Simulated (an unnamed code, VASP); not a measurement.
# Sn in two plane-wave programs, part 2 of 3

Aim: how closely do two programs agree when they are given the same cell, functional and k mesh? The cell is taken from a series of runs on this material, whose earlier steps may have relaxed, scaled, displaced or heated it; both programs get it as it stands.

VASP 6.6.1 and the unnamed code.

So far: Set-up; the unnamed code: zone-centre phonons, PBEsol.

### Step 3. VASP: zone-centre phonons, PBEsol

Level of this step: PBEsol; plane waves and PAW (Sn_d) (VASP).

The same cell, functional, mesh and smearing now go to VASP, with its own data sets.

Lines of VASP's logs that name or quote its potential files are left out.

INCAR

```
SYSTEM = Sn
PREC = Accurate
ENCUT = 500
EDIFF = 1E-08
NELM = 120
ISMEAR = 0
SIGMA = 0.015
LREAL = .FALSE.
ALGO = Normal
GGA = PS
NBANDS = 20
LORBIT = 11
LWAVE = .FALSE.
LCHARG = .FALSE.
ISIF = 2
ISYM = 2
IBRION = 8
LASPH = .TRUE.
GGA_COMPAT = .FALSE.
KPAR = 2
```

POSCAR

```
Sn
1.0
    0.0000000000      3.3023638730      3.2367127046
    3.3023638730      0.0000000000      3.2367127046
    3.3023638730      3.3023638730      0.0000000000
Sn
2
Direct
    0.4998928233      0.4998928233      0.5000212767
    0.7501071767      0.7501071767      0.7499787233
```

KPOINTS

```
Points of the shifted mesh
1728
Reciprocal
 0.0416666667  0.0416666667  0.0416666667 1
 0.0416666667  0.0416666667  0.1250000000 1
 0.0416666667  0.0416666667  0.2083333333 1
 0.0416666667  0.0416666667  0.2916666667 1
 0.0416666667  0.0416666667  0.3750000000 1
 0.0416666667  0.0416666667  0.4583333333 1
 0.0416666667  0.0416666667  0.5416666667 1
 0.0416666667  0.0416666667  0.6250000000 1
 0.0416666667  0.0416666667  0.7083333333 1
 0.0416666667  0.0416666667  0.7916666667 1
 0.0416666667  0.0416666667  0.8750000000 1
 0.0416666667  0.0416666667  0.9583333333 1
 0.0416666667  0.1250000000  0.0416666667 1
 0.0416666667  0.1250000000  0.1250000000 1
 0.0416666667  0.1250000000  0.2083333333 1
 0.0416666667  0.1250000000  0.2916666667 1
 0.0416666667  0.1250000000  0.3750000000 1
 0.0416666667  0.1250000000  0.4583333333 1
 0.0416666667  0.1250000000  0.5416666667 1
 0.0416666667  0.1250000000  0.6250000000 1
 0.0416666667  0.1250000000  0.7083333333 1
 0.0416666667  0.1250000000  0.7916666667 1
 0.0416666667  0.1250000000  0.8750000000 1
 0.0416666667  0.1250000000  0.9583333333 1
 0.0416666667  0.2083333333  0.0416666667 1
 0.0416666667  0.2083333333  0.1250000000 1
 0.0416666667  0.2083333333  0.2083333333 1
 0.0416666667  0.2083333333  0.2916666667 1
 0.0416666667  0.2083333333  0.3750000000 1
 0.0416666667  0.2083333333  0.4583333333 1
 0.0416666667  0.2083333333  0.5416666667 1
 0.0416666667  0.2083333333  0.6250000000 1
 0.0416666667  0.2083333333  0.7083333333 1
 0.0416666667  0.2083333333  0.7916666667 1
 0.0416666667  0.2083333333  0.8750000000 1
 0.0416666667  0.2083333333  0.9583333333 1
 0.0416666667  0.2916666667  0.0416666667 1
 0.0416666667  0.2916666667  0.1250000000 1
 0.0416666667  0.2916666667  0.2083333333 1
 0.0416666667  0.2916666667  0.2916666667 1
 0.0416666667  0.2916666667  0.3750000000 1
 0.0416666667  0.2916666667  0.4583333333 1
 0.0416666667  0.2916666667  0.5416666667 1
 0.0416666667  0.2916666667  0.6250000000 1
 0.0416666667  0.2916666667  0.7083333333 1
 0.0416666667  0.2916666667  0.7916666667 1
 0.0416666667  0.2916666667  0.8750000000 1
 0.0416666667  0.2916666667  0.9583333333 1
 0.0416666667  0.3750000000  0.0416666667 1
 0.0416666667  0.3750000000  0.1250000000 1
 0.0416666667  0.3750000000  0.2083333333 1
 0.0416666667  0.3750000000  0.2916666667 1
 0.0416666667  0.3750000000  0.3750000000 1
 0.0416666667  0.3750000000  0.4583333333 1
 0.0416666667  0.3750000000  0.5416666667 1
 0.0416666667  0.3750000000  0.6250000000 1
 0.0416666667  0.3750000000  0.7083333333 1
 0.0416666667  0.3750000000  0.7916666667 1
 0.0416666667  0.3750000000  0.8750000000 1
 0.0416666667  0.3750000000  0.9583333333 1
 0.0416666667  0.4583333333  0.0416666667 1
 0.0416666667  0.4583333333  0.1250000000 1
 0.0416666667  0.4583333333  0.2083333333 1
 0.0416666667  0.4583333333  0.2916666667 1
 0.0416666667  0.4583333333  0.3750000000 1
 0.0416666667  0.4583333333  0.4583333333 1
 0.0416666667  0.4583333333  0.5416666667 1
 0.0416666667  0.4583333333  0.6250000000 1
 0.0416666667  0.4583333333  0.7083333333 1
 0.0416666667  0.4583333333  0.7916666667 1
 0.0416666667  0.4583333333  0.8750000000 1
 0.0416666667  0.4583333333  0.9583333333 1
 0.0416666667  0.5416666667  0.0416666667 1
 0.0416666667  0.5416666667  0.1250000000 1
 0.0416666667  0.5416666667  0.2083333333 1
 0.0416666667  0.5416666667  0.2916666667 1
 0.0416666667  0.5416666667  0.3750000000 1
 0.0416666667  0.5416666667  0.4583333333 1
 0.0416666667  0.5416666667  0.5416666667 1
 0.0416666667  0.5416666667  0.6250000000 1
 0.0416666667  0.5416666667  0.7083333333 1
 0.0416666667  0.5416666667  0.7916666667 1
 0.0416666667  0.5416666667  0.8750000000 1
 0.0416666667  0.5416666667  0.9583333333 1
 0.0416666667  0.6250000000  0.0416666667 1
 0.0416666667  0.6250000000  0.1250000000 1
 0.0416666667  0.6250000000  0.2083333333 1
 0.0416666667  0.6250000000  0.2916666667 1
 0.0416666667  0.6250000000  0.3750000000 1
 0.0416666667  0.6250000000  0.4583333333 1
 0.0416666667  0.6250000000  0.5416666667 1
 0.0416666667  0.6250000000  0.6250000000 1
 0.0416666667  0.6250000000  0.7083333333 1
 0.0416666667  0.6250000000  0.7916666667 1
 0.0416666667  0.6250000000  0.8750000000 1
 0.0416666667  0.6250000000  0.9583333333 1
 0.0416666667  0.7083333333  0.0416666667 1
 0.0416666667  0.7083333333  0.1250000000 1
 0.0416666667  0.7083333333  0.2083333333 1
 0.0416666667  0.7083333333  0.2916666667 1
 0.0416666667  0.7083333333  0.3750000000 1
 0.0416666667  0.7083333333  0.4583333333 1
 0.0416666667  0.7083333333  0.5416666667 1
 0.0416666667  0.7083333333  0.6250000000 1
 0.0416666667  0.7083333333  0.7083333333 1
 0.0416666667  0.7083333333  0.7916666667 1
 0.0416666667  0.7083333333  0.8750000000 1
 0.0416666667  0.7083333333  0.9583333333 1
 0.0416666667  0.7916666667  0.0416666667 1
 0.0416666667  0.7916666667  0.1250000000 1
 0.0416666667  0.7916666667  0.2083333333 1
 0.0416666667  0.7916666667  0.2916666667 1
[... 1390 lines left out ...]
 0.8750000000  0.4583333333  0.1250000000 1
 0.8750000000  0.4583333333  0.2083333333 1
 0.8750000000  0.4583333333  0.2916666667 1
 0.8750000000  0.4583333333  0.3750000000 1
 0.8750000000  0.4583333333  0.4583333333 1
 0.8750000000  0.4583333333  0.5416666667 1
 0.8750000000  0.4583333333  0.6250000000 1
 0.8750000000  0.4583333333  0.7083333333 1
 0.8750000000  0.4583333333  0.7916666667 1
 0.8750000000  0.4583333333  0.8750000000 1
 0.8750000000  0.4583333333  0.9583333333 1
 0.8750000000  0.5416666667  0.0416666667 1
 0.8750000000  0.5416666667  0.1250000000 1
 0.8750000000  0.5416666667  0.2083333333 1
 0.8750000000  0.5416666667  0.2916666667 1
 0.8750000000  0.5416666667  0.3750000000 1
 0.8750000000  0.5416666667  0.4583333333 1
 0.8750000000  0.5416666667  0.5416666667 1
 0.8750000000  0.5416666667  0.6250000000 1
 0.8750000000  0.5416666667  0.7083333333 1
 0.8750000000  0.5416666667  0.7916666667 1
 0.8750000000  0.5416666667  0.8750000000 1
 0.8750000000  0.5416666667  0.9583333333 1
 0.8750000000  0.6250000000  0.0416666667 1
 0.8750000000  0.6250000000  0.1250000000 1
 0.8750000000  0.6250000000  0.2083333333 1
 0.8750000000  0.6250000000  0.2916666667 1
 0.8750000000  0.6250000000  0.3750000000 1
 0.8750000000  0.6250000000  0.4583333333 1
 0.8750000000  0.6250000000  0.5416666667 1
 0.8750000000  0.6250000000  0.6250000000 1
 0.8750000000  0.6250000000  0.7083333333 1
 0.8750000000  0.6250000000  0.7916666667 1
 0.8750000000  0.6250000000  0.8750000000 1
 0.8750000000  0.6250000000  0.9583333333 1
 0.8750000000  0.7083333333  0.0416666667 1
 0.8750000000  0.7083333333  0.1250000000 1
 0.8750000000  0.7083333333  0.2083333333 1
 0.8750000000  0.7083333333  0.2916666667 1
 0.8750000000  0.7083333333  0.3750000000 1
 0.8750000000  0.7083333333  0.4583333333 1
 0.8750000000  0.7083333333  0.5416666667 1
 0.8750000000  0.7083333333  0.6250000000 1
 0.8750000000  0.7083333333  0.7083333333 1
 0.8750000000  0.7083333333  0.7916666667 1
 0.8750000000  0.7083333333  0.8750000000 1
 0.8750000000  0.7083333333  0.9583333333 1
 0.8750000000  0.7916666667  0.0416666667 1
 0.8750000000  0.7916666667  0.1250000000 1
 0.8750000000  0.7916666667  0.2083333333 1
 0.8750000000  0.7916666667  0.2916666667 1
 0.8750000000  0.7916666667  0.3750000000 1
 0.8750000000  0.7916666667  0.4583333333 1
 0.8750000000  0.7916666667  0.5416666667 1
 0.8750000000  0.7916666667  0.6250000000 1
 0.8750000000  0.7916666667  0.7083333333 1
 0.8750000000  0.7916666667  0.7916666667 1
 0.8750000000  0.7916666667  0.8750000000 1
 0.8750000000  0.7916666667  0.9583333333 1
 0.8750000000  0.8750000000  0.0416666667 1
 0.8750000000  0.8750000000  0.1250000000 1
 0.8750000000  0.8750000000  0.2083333333 1
 0.8750000000  0.8750000000  0.2916666667 1
 0.8750000000  0.8750000000  0.3750000000 1
 0.8750000000  0.8750000000  0.4583333333 1
 0.8750000000  0.8750000000  0.5416666667 1
 0.8750000000  0.8750000000  0.6250000000 1
 0.8750000000  0.8750000000  0.7083333333 1
 0.8750000000  0.8750000000  0.7916666667 1
 0.8750000000  0.8750000000  0.8750000000 1
 0.8750000000  0.8750000000  0.9583333333 1
 0.8750000000  0.9583333333  0.0416666667 1
 0.8750000000  0.9583333333  0.1250000000 1
 0.8750000000  0.9583333333  0.2083333333 1
 0.8750000000  0.9583333333  0.2916666667 1
 0.8750000000  0.9583333333  0.3750000000 1
 0.8750000000  0.9583333333  0.4583333333 1
 0.8750000000  0.9583333333  0.5416666667 1
 0.8750000000  0.9583333333  0.6250000000 1
 0.8750000000  0.9583333333  0.7083333333 1
 0.8750000000  0.9583333333  0.7916666667 1
 0.8750000000  0.9583333333  0.8750000000 1
 0.8750000000  0.9583333333  0.9583333333 1
 0.9583333333  0.0416666667  0.0416666667 1
 0.9583333333  0.0416666667  0.1250000000 1
 0.9583333333  0.0416666667  0.2083333333 1
 0.9583333333  0.0416666667  0.2916666667 1
 0.9583333333  0.0416666667  0.3750000000 1
 0.9583333333  0.0416666667  0.4583333333 1
 0.9583333333  0.0416666667  0.5416666667 1
 0.9583333333  0.0416666667  0.6250000000 1
 0.9583333333  0.0416666667  0.7083333333 1
 0.9583333333  0.0416666667  0.7916666667 1
 0.9583333333  0.0416666667  0.8750000000 1
 0.9583333333  0.0416666667  0.9583333333 1
 0.9583333333  0.1250000000  0.0416666667 1
 0.9583333333  0.1250000000  0.1250000000 1
 0.9583333333  0.1250000000  0.2083333333 1
 0.9583333333  0.1250000000  0.2916666667 1
 0.9583333333  0.1250000000  0.3750000000 1
 0.9583333333  0.1250000000  0.4583333333 1
 0.9583333333  0.1250000000  0.5416666667 1
 0.9583333333  0.1250000000  0.6250000000 1
 0.9583333333  0.1250000000  0.7083333333 1
 0.9583333333  0.1250000000  0.7916666667 1
 0.9583333333  0.1250000000  0.8750000000 1
 0.9583333333  0.1250000000  0.9583333333 1
 0.9583333333  0.2083333333  0.0416666667 1
 0.9583333333  0.2083333333  0.1250000000 1
 0.9583333333  0.2083333333  0.2083333333 1
 0.9583333333  0.2083333333  0.2916666667 1
 0.9583333333  0.2083333333  0.3750000000 1
 0.9583333333  0.2083333333  0.4583333333 1
 0.9583333333  0.2083333333  0.5416666667 1
 0.9583333333  0.2083333333  0.6250000000 1
 0.9583333333  0.2083333333  0.7083333333 1
 0.9583333333  0.2083333333  0.7916666667 1
 0.9583333333  0.2083333333  0.8750000000 1
 0.9583333333  0.2083333333  0.9583333333 1
 0.9583333333  0.2916666667  0.0416666667 1
 0.9583333333  0.2916666667  0.1250000000 1
 0.9583333333  0.2916666667  0.2083333333 1
 0.9583333333  0.2916666667  0.2916666667 1
 0.9583333333  0.2916666667  0.3750000000 1
 0.9583333333  0.2916666667  0.4583333333 1
 0.9583333333  0.2916666667  0.5416666667 1
 0.9583333333  0.2916666667  0.6250000000 1
 0.9583333333  0.2916666667  0.7083333333 1
 0.9583333333  0.2916666667  0.7916666667 1
 0.9583333333  0.2916666667  0.8750000000 1
 0.9583333333  0.2916666667  0.9583333333 1
 0.9583333333  0.3750000000  0.0416666667 1
 0.9583333333  0.3750000000  0.1250000000 1
 0.9583333333  0.3750000000  0.2083333333 1
 0.9583333333  0.3750000000  0.2916666667 1
 0.9583333333  0.3750000000  0.3750000000 1
 0.9583333333  0.3750000000  0.4583333333 1
 0.9583333333  0.3750000000  0.5416666667 1
 0.9583333333  0.3750000000  0.6250000000 1
 0.9583333333  0.3750000000  0.7083333333 1
 0.9583333333  0.3750000000  0.7916666667 1
 0.9583333333  0.3750000000  0.8750000000 1
 0.9583333333  0.3750000000  0.9583333333 1
 0.9583333333  0.4583333333  0.0416666667 1
 0.9583333333  0.4583333333  0.1250000000 1
 0.9583333333  0.4583333333  0.2083333333 1
 0.9583333333  0.4583333333  0.2916666667 1
 0.9583333333  0.4583333333  0.3750000000 1
 0.9583333333  0.4583333333  0.4583333333 1
 0.9583333333  0.4583333333  0.5416666667 1
 0.9583333333  0.4583333333  0.6250000000 1
 0.9583333333  0.4583333333  0.7083333333 1
 0.9583333333  0.4583333333  0.7916666667 1
 0.9583333333  0.4583333333  0.8750000000 1
 0.9583333333  0.4583333333  0.9583333333 1
 0.9583333333  0.5416666667  0.0416666667 1
 0.9583333333  0.5416666667  0.1250000000 1
 0.9583333333  0.5416666667  0.2083333333 1
 0.9583333333  0.5416666667  0.2916666667 1
 0.9583333333  0.5416666667  0.3750000000 1
 0.9583333333  0.5416666667  0.4583333333 1
 0.9583333333  0.5416666667  0.5416666667 1
 0.9583333333  0.5416666667  0.6250000000 1
 0.9583333333  0.5416666667  0.7083333333 1
 0.9583333333  0.5416666667  0.7916666667 1
 0.9583333333  0.5416666667  0.8750000000 1
 0.9583333333  0.5416666667  0.9583333333 1
 0.9583333333  0.6250000000  0.0416666667 1
 0.9583333333  0.6250000000  0.1250000000 1
 0.9583333333  0.6250000000  0.2083333333 1
 0.9583333333  0.6250000000  0.2916666667 1
 0.9583333333  0.6250000000  0.3750000000 1
 0.9583333333  0.6250000000  0.4583333333 1
 0.9583333333  0.6250000000  0.5416666667 1
 0.9583333333  0.6250000000  0.6250000000 1
 0.9583333333  0.6250000000  0.7083333333 1
 0.9583333333  0.6250000000  0.7916666667 1
 0.9583333333  0.6250000000  0.8750000000 1
 0.9583333333  0.6250000000  0.9583333333 1
 0.9583333333  0.7083333333  0.0416666667 1
 0.9583333333  0.7083333333  0.1250000000 1
 0.9583333333  0.7083333333  0.2083333333 1
 0.9583333333  0.7083333333  0.2916666667 1
 0.9583333333  0.7083333333  0.3750000000 1
 0.9583333333  0.7083333333  0.4583333333 1
 0.9583333333  0.7083333333  0.5416666667 1
 0.9583333333  0.7083333333  0.6250000000 1
 0.9583333333  0.7083333333  0.7083333333 1
 0.9583333333  0.7083333333  0.7916666667 1
 0.9583333333  0.7083333333  0.8750000000 1
 0.9583333333  0.7083333333  0.9583333333 1
 0.9583333333  0.7916666667  0.0416666667 1
 0.9583333333  0.7916666667  0.1250000000 1
 0.9583333333  0.7916666667  0.2083333333 1
 0.9583333333  0.7916666667  0.2916666667 1
 0.9583333333  0.7916666667  0.3750000000 1
 0.9583333333  0.7916666667  0.4583333333 1
 0.9583333333  0.7916666667  0.5416666667 1
 0.9583333333  0.7916666667  0.6250000000 1
 0.9583333333  0.7916666667  0.7083333333 1
 0.9583333333  0.7916666667  0.7916666667 1
 0.9583333333  0.7916666667  0.8750000000 1
 0.9583333333  0.7916666667  0.9583333333 1
 0.9583333333  0.8750000000  0.0416666667 1
 0.9583333333  0.8750000000  0.1250000000 1
 0.9583333333  0.8750000000  0.2083333333 1
 0.9583333333  0.8750000000  0.2916666667 1
 0.9583333333  0.8750000000  0.3750000000 1
 0.9583333333  0.8750000000  0.4583333333 1
 0.9583333333  0.8750000000  0.5416666667 1
 0.9583333333  0.8750000000  0.6250000000 1
 0.9583333333  0.8750000000  0.7083333333 1
 0.9583333333  0.8750000000  0.7916666667 1
 0.9583333333  0.8750000000  0.8750000000 1
 0.9583333333  0.8750000000  0.9583333333 1
 0.9583333333  0.9583333333  0.0416666667 1
 0.9583333333  0.9583333333  0.1250000000 1
 0.9583333333  0.9583333333  0.2083333333 1
 0.9583333333  0.9583333333  0.2916666667 1
 0.9583333333  0.9583333333  0.3750000000 1
 0.9583333333  0.9583333333  0.4583333333 1
 0.9583333333  0.9583333333  0.5416666667 1
 0.9583333333  0.9583333333  0.6250000000 1
 0.9583333333  0.9583333333  0.7083333333 1
 0.9583333333  0.9583333333  0.7916666667 1
 0.9583333333  0.9583333333  0.8750000000 1
 0.9583333333  0.9583333333  0.9583333333 1
```

The projector-augmented-wave data sets are Sn_d (PBE family, release 64).

Command:

```sh
> mpirun -np 2 vasp_std
```

What it wrote:

```text
[banner, memory and clock lines left out]
running    2 mpi-ranks, on    1 nodes
 distrk:  each k-point on    1 cores,    2 groups
 distr:  one band on    1 cores,    1 groups

 POSCAR found type information on POSCAR Sn
 POSCAR found :  1 types and       2 ions
|                                                                             |
|               ----> ADVICE to this user running VASP <----                  |
|                                                                             |
|     You enforced a specific xc type in the INCAR file but a different       |
|     [... a line on the potential file left out ...]
|     I HOPE YOU KNOW WHAT YOU ARE DOING!                                     |
|                                                                             |

 LDA part: xc-table for (Slater+PW92), standard interpolation
 POSCAR, INCAR and KPOINTS ok, starting setup
 FFT: planning ... GRIDC
 FFT: planning ... GRID_SOFT
 FFT: planning ... GRID
 WAVECAR not read
 entering main loop
       N       E                     dE             d eps       ncg     rms          rms(c)
DAV:   1     0.220560953915E+03    0.22056E+03   -0.14739E+04 69596   0.197E+03
DAV:   2     0.147171303779E+02   -0.20584E+03   -0.20213E+03 69344   0.438E+02
DAV:   3    -0.781265277386E+01   -0.22530E+02   -0.22390E+02 79208   0.142E+02
DAV:   4    -0.853406103375E+01   -0.72141E+00   -0.72105E+00 78320   0.286E+01
DAV:   5    -0.855925742008E+01   -0.25196E-01   -0.25196E-01 95068   0.522E+00    0.312E+00
DAV:   6    -0.849350168134E+01    0.65756E-01   -0.43008E-02 93404   0.276E+00    0.177E+00
DAV:   7    -0.846192094447E+01    0.31581E-01   -0.51514E-02 78524   0.259E+00    0.164E-01
DAV:   8    -0.846283786478E+01   -0.91692E-03   -0.69866E-03 75916   0.102E+00    0.533E-02
DAV:   9    -0.846310622296E+01   -0.26836E-03   -0.36044E-04 82596   0.141E-01    0.106E-02
DAV:  10    -0.846311676108E+01   -0.10538E-04   -0.20133E-05 85652   0.415E-02    0.530E-03
DAV:  11    -0.846311853440E+01   -0.17733E-05   -0.28487E-06 79140   0.117E-02    0.482E-04
DAV:  12    -0.846311845215E+01    0.82252E-07   -0.13950E-07 86412   0.394E-03    0.337E-04
DAV:  13    -0.846311843228E+01    0.19868E-07   -0.10692E-08 60924   0.757E-04    0.514E-05
DAV:  14    -0.846311843854E+01   -0.62596E-08   -0.80603E-10 43264   0.311E-04
   1 F= -.84631184E+01 E0= -.84631050E+01  d E =-.267809E-04
 Linear response reoptimize wavefunctions to high precision
DAV:   1    -0.846311844065E+01   -0.21059E-08   -0.31340E-10 45268   0.214E-04
DAV:   2    -0.846311844067E+01   -0.20009E-10   -0.13811E-10 39724   0.131E-04
 Linear response DOF=           2
 Linear response progress:
  Degree of freedom:   1/  2
       N       E                     dE             d eps       ncg     rms          rms(c)
RMM:   1    -0.214308355468E+00   -0.21431E+00    0.53588E-01 86690   0.993E+00
RMM:   2    -0.220952317712E+00   -0.66440E-02   -0.19728E-02121148   0.116E+00    0.695E-02
RMM:   3    -0.221100830201E+00   -0.14851E-03   -0.16145E-03127835   0.322E-01    0.324E-02
RMM:   4    -0.220992420107E+00    0.10841E-03   -0.11387E-04126859   0.974E-02    0.112E-02
RMM:   5    -0.220977451628E+00    0.14968E-04   -0.15792E-05129896   0.327E-02    0.390E-03
RMM:   6    -0.220976886948E+00    0.56468E-06   -0.13337E-06128265   0.949E-03    0.178E-03
RMM:   7    -0.220974900220E+00    0.19867E-05   -0.27825E-07128036   0.344E-03    0.327E-04
RMM:   8    -0.220972456705E+00    0.24435E-05   -0.46921E-08132294   0.124E-03    0.222E-04
RMM:   9    -0.220970780692E+00    0.16760E-05    0.41249E-08130783   0.508E-04    0.505E-05
RMM:  10    -0.220971133574E+00   -0.35288E-06    0.23907E-08138653   0.214E-04    0.287E-05
RMM:  11    -0.220971089710E+00    0.43864E-07    0.30091E-08132385   0.109E-04    0.630E-06
RMM:  12    -0.220971085409E+00    0.43010E-08    0.22296E-08142546   0.605E-05    0.515E-06
 first order change of Fermi-energy   0.91773E+00
 force on displaced ion       1 direction 1 :  -7.010  -0.301  -0.220
 Linear response progress:
  Degree of freedom:   2/  2
       N       E                     dE             d eps       ncg     rms          rms(c)
RMM:   1    -0.214140539273E+00   -0.21414E+00    0.55691E-01 86648   0.100E+01
RMM:   2    -0.220790380652E+00   -0.66498E-02   -0.19654E-02121108   0.116E+00    0.684E-02
RMM:   3    -0.220930344888E+00   -0.13996E-03   -0.16086E-03127859   0.321E-01    0.317E-02
RMM:   4    -0.220815663914E+00    0.11468E-03   -0.11436E-04126634   0.973E-02    0.111E-02
RMM:   5    -0.220797892937E+00    0.17771E-04   -0.15964E-05129764   0.326E-02    0.396E-03
RMM:   6    -0.220797925669E+00   -0.32732E-07   -0.13445E-06128546   0.938E-03    0.179E-03
RMM:   7    -0.220796404768E+00    0.15209E-05   -0.20241E-07127816   0.336E-03    0.354E-04
RMM:   8    -0.220794047253E+00    0.23575E-05   -0.22920E-08132097   0.120E-03    0.243E-04
RMM:   9    -0.220792369501E+00    0.16778E-05    0.40674E-09130653   0.490E-04    0.543E-05
RMM:  10    -0.220792711973E+00   -0.34247E-06    0.16624E-08138091   0.199E-04    0.278E-05
RMM:  11    -0.220792716269E+00   -0.42963E-08    0.15076E-08132227   0.101E-04    0.520E-06
 first order change of Fermi-energy   0.11525E+01
 force on displaced ion       1 direction 3 :  -0.223  -0.223  -7.036
 Linear response finished
```

(Part 2 of 3 ends here.)

[Lines on the potential files, build, host, timing and source positions are cut from VASP's logs without a mark.]

[Logs are printed without paths, hosts, clocks, repeated set-up lines and the standing remarks that a program may print on its own settings, such as how far it seeks lower states.]

[Hosts, paths, dates, database ids (printed as entryN), source tags and the programs' standing remarks are cut or masked in the printed files.]

[VASP runs that did not converge can be left out without a line of their own.]
